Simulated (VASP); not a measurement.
# Ga3Ni2 (P-3m1) in VASP: single point with PBEsol

Aim: the single point of Ga3Ni2 with PBEsol.

Everything below comes from runs of VASP 6.6.1. Logs are shortened: lines on timing, memory, paths and dates and some standing lists are left out, and cuts for length are marked.

### 1 The cell of the first run

The structure is trigonal, space group P-3m1 (No. 164). The conventional cell has a = 4.050 Å, b = 4.050 Å, c = 4.890 Å, α = 90.00°, β = 90.00°, γ = 120.00°. Ga (site symmetry -3m) has 6 Ni at 2.43 Å and 6 Ga at 2.97 Å within 3.2 Å. Within 3.1 Å of Ga (site symmetry 3m) lie 5 Ni at 2.38 to 2.61 Å and 6 Ga at 2.64 to 2.97 Å. Ni (site symmetry 3m) has 8 Ga at 2.38 to 2.61 Å and 3 Ni at 2.70 Å within 3.1 Å.

### 2 Single point, PBEsol

Input file INCAR:

```
SYSTEM = Ga3Ni2
PREC = Accurate
ENCUT = 520
EDIFF = 1E-6
ISMEAR = 0
SIGMA = 0.1
LREAL = .False.
LASPH = .True.
NELM = 100
ALGO = Fast
ISIF = 2
LWAVE = .False.
LCHARG = .True.
GGA = PS
LELF = .True.
LVHAR = .True.
NBANDS = 38
```

Input file KPOINTS:

```
regular mesh
0
Gamma
  12 12 8
  0 0 0
```

Input file POSCAR:

```
Ga3Ni2
1.0
    4.0499987506      0.0000000000      0.0000000000
   -2.0249993753      3.5074018033      0.0000000000
    0.0000000000      0.0000000000      4.8900000000
Ga Ni
3 2
Direct
    0.0000000000      0.0000000000      0.0000000000
    0.3333333333      0.6666666667      0.6250000000
    0.6666666667      0.3333333333      0.3750000000
    0.3333333333      0.6666666667      0.1380000000
    0.6666666667      0.3333333333      0.8620000000
```

Potentials or basis: VASP PAW PBE potentials, release 64 (Ga_d, Ni).

Run with:

```sh
cat potpaw_PBE.64/Ga_d/POTCAR potpaw_PBE.64/Ni/POTCAR > POTCAR
mpirun -np 1 vasp_std > vasp.out
```

OUTCAR:

```text
SYSTEM = Ga3Ni2
   PREC = Accurate
   ENCUT = 520
   EDIFF = 1E-6
   ISMEAR = 0
   LREAL = .False.
   LASPH = .True.
   NELM = 100
   ISIF = 2
   GGA = PS

 ion  position               nearest neighbor table
   1  0.000  0.000  0.000-   4 2.43   5 2.43   4 2.43   5 2.43   5 2.43   4 2.43
   2  0.333  0.667  0.625-   4 2.38   4 2.51   5 2.61   5 2.61   5 2.61   3 2.64   3 2.64   3 2.64

   3  0.667  0.333  0.375-   5 2.38   5 2.51   4 2.61   4 2.61   4 2.61   2 2.64   2 2.64   2 2.64

   4  0.333  0.667  0.138-   2 2.38   1 2.43   1 2.43   1 2.43   2 2.51   3 2.61   3 2.61   3 2.61
                             5 2.70   5 2.70   5 2.70
   5  0.667  0.333  0.862-   3 2.38   1 2.43   1 2.43   1 2.43   3 2.51   2 2.61   2 2.61   2 2.61
                             4 2.70   4 2.70   4 2.70

  LATTYP: Found a hexagonal cell.
 ALAT       =     4.0499987506
 C/A-ratio  =     1.2074077799

  Lattice vectors:

 A1 = (   4.0499987506,   0.0000000000,   0.0000000000)
 A2 = (  -2.0249993753,   3.5074018033,   0.0000000000)
 A3 = (   0.0000000000,   0.0000000000,   4.8900000000)

Analysis of symmetry for initial positions (statically):
=====================================================================
 Subroutine PRICEL returns:
 Original cell was already a primitive cell.

 Routine SETGRP: Setting up the symmetry group for a
 hexagonal supercell.

 Subroutine GETGRP returns: Found 12 space group operations
 (whereof 12 operations were pure point group operations)
 out of a pool of 24 trial point group operations.

The static configuration has the point symmetry D_3d.

Analysis of symmetry for dynamics (positions and initial velocities):
=====================================================================
 Subroutine PRICEL returns:
 Original cell was already a primitive cell.

 Routine SETGRP: Setting up the symmetry group for a
 hexagonal supercell.

 Subroutine GETGRP returns: Found 12 space group operations
 (whereof 12 operations were pure point group operations)
 out of a pool of 24 trial point group operations.

The dynamic configuration has the point symmetry D_3d.

 Subroutine INISYM returns: Found 12 space group operations
 (whereof 12 operations are pure point group operations),
 and found     1 'primitive' translations

----------------------------------------------------------------------------------------

                                     Primitive cell

  volume of cell :      69.4623
[... 96 lines left out ...]
   LREAL  =      F    real-space projection
   EDIFFG = 0.1E-04   stopping-criterion for IOM
   NSW    =      0    number of steps for IOM
   IBRION =     -1    ionic relax: 0-MD 1-quasi-New 2-CG
   NFREE  =      0    steps in history (QN), initial steepest desc. (CG)
   ISIF   =      2    stress and relaxation
   ISYM   =      2    0-nonsym 1-usesym 2-fastsym
   POTIM  = 0.5000    time-step for ionic-motion
   TEBEG  =    0.0;   TEEND  =   0.0 temperature during run
   PSTRESS=    0.0 pullay stress
   NELECT =      59.0000    total number of electrons
   NUPDOWN=      -1.0000    fix difference up-down
   EMIN   =  10.00;   EMAX   =-10.00  energy-range for DOS
   EFERMI =   0.00;   METHOD = LEGACY
   ISMEAR =     0;   SIGMA  =   0.10  broadening in eV -4-tet -1-fermi 0-gaus
   EFERMI_NEDOS =   21; number of points for ismear=-14 and -15
   IALGO  =     68    algorithm
   IMIX   =      4    mixing-type and parameters
     AMIX     =   0.40;   BMIX     =  1.00
     AMIX_MAG =   1.60;   BMIX_MAG =  1.00
  volume/ion in A,a.u.               =      13.89        93.75
  Fermi-wavevector in a.u.,A,eV,Ry     =   1.550395  2.929822 32.704667  2.403725
  Thomas-Fermi vector in A             =   2.655065
   LORBIT       =      0    0 simple, 1 ext, 2 COOP (PROOUT), +10 PAW based schemes
   GGA     = PS    functional components
   LHFCALC =     F    Hartree Fock is set to
   AEXX    =    0.0000 exact exchange contribution
   IVDW    =     0    specifies the selected vdW correction
   LEPSILON=     F    determine dielectric tensor
   LRPA    =     F    only Hartree local field effects (RPA)
 non-spin polarized calculation
 RMM-DIIS sequential band-by-band and
 Gauss-broadening in eV      SIGMA  =   0.10
  energy-cutoff  :      520.00
  volume of cell :       69.46
 maximum number of plane-waves:      1896
   NGX = 15   NGY = 15   NGZ = 19

 number of electron      59.0000012 magnetization

 Free energy of the ion-electron system (eV)
  ---------------------------------------------------
  ext. energy  EPLUGINS =         0.00000000
  ---------------------------------------------------
  free energy    TOTEN  =       -24.53734004 eV

  energy without entropy =      -24.52812831  energy(sigma->0) =      -24.53273418

 E-fermi :   7.5637     XC(G=0): -12.3712

 val. band max:        7.5619324542   @ k =  -0.0833   0.3333   0.2500
 cond. band min:       7.5695611916   @ k =   0.0833   0.0833   0.1250
 fundamental gap:      0.0076287374
 Fermi energy:         7.5637445799

 k-point     1 :       0.0000    0.0000    0.0000
  band No.  band energies     occupation
      1      -7.4650      2.00000
      2      -7.4650      2.00000
      3      -7.3280      2.00000
      4      -7.3280      2.00000
      5      -7.3112      2.00000
      6      -7.2724      2.00000
[... 973 lines left out ...]
     37      13.3230      0.00000
     38      13.9536      0.00000

 [... further k-points ...]

------------------------ aborting loop because EDIFF is reached ----------------------------------------

  FORCE on cell =-STRESS in cart. coord.  units (eV):
  Direction    XX          YY          ZZ          XY          YZ          ZX
  --------------------------------------------------------------------------------------
  -------------------------------------------------------------------------------------
  Total       -1.4636526     -1.4636526     -1.5220245      0.0000000     -0.0000000      0.0000000
  in kB      -33.7597569    -33.7597569    -35.1061291      0.0000000     -0.0000000      0.0000000
  external PRESSURE =     -34.2085476 kB  Pullay stress =       0.0000000 kB

 VOLUME and BASIS-vectors are now :
 -----------------------------------------------------------------------------
  energy-cutoff  :      520.00
  volume of cell :       69.46
      direct lattice vectors                 reciprocal lattice vectors
     4.049998751  0.000000000  0.000000000     0.246913656  0.142555666  0.000000000
    -2.024999375  3.507401803  0.000000000     0.000000000  0.285111332  0.000000000
     0.000000000  0.000000000  4.890000000     0.000000000  0.000000000  0.204498978

 POSITION                                       TOTAL-FORCE (eV/Angst)
 -----------------------------------------------------------------------------------
      0.00000      0.00000      0.00000         0.000000      0.000000      0.000000
     -0.00000      2.33827      3.05625         0.000000     -0.000000      0.815980
      2.02500      1.16913      1.83375        -0.000000      0.000000     -0.815980
     -0.00000      2.33827      0.67482        -0.000000     -0.000000     -0.202727
      2.02500      1.16913      4.21518         0.000000      0.000000      0.202727
 -----------------------------------------------------------------------------------
    total drift:                               -0.000000      0.000000     -0.000000

  FREE ENERGIE OF THE ION-ELECTRON SYSTEM (eV)
  ---------------------------------------------------
  free  energy   TOTEN  =       -24.5373400407 eV

  energy  without entropy=      -24.5281283141  energy(sigma->0) =      -24.53273418
```

Wall time 11 min (1 thread of AMD EPYC 7R43 (Zen 3), shared host); peak memory 0.34 GiB.

What came out:

```yaml
Free_energy: -24.5373 eV
Pressure: -3.4 GPa
Largest_force: 0.816 eV/Å
Band_gap_on_the_k_mesh: zero (an odd number of electrons rules out a gap without spin polarisation)
```

Forces in eV/Å, atoms in the order of the input:
```
Ga   0.000  0.000  0.000
Ga   0.000  0.000  0.816
Ga   0.000  0.000 -0.816
Ni   0.000  0.000 -0.203
Ni   0.000  0.000  0.203
```

Stress tensor (GPa, compression positive):
```
-3.38  0.00  0.00
 0.00 -3.38  0.00
 0.00  0.00 -3.51
```

Caveat: the cell stands under tension; the PAW data sets were made with another functional, which shifts forces and pressure a little. Spin polarisation is off, so any magnetic state and its effect on volume and gap are missing.
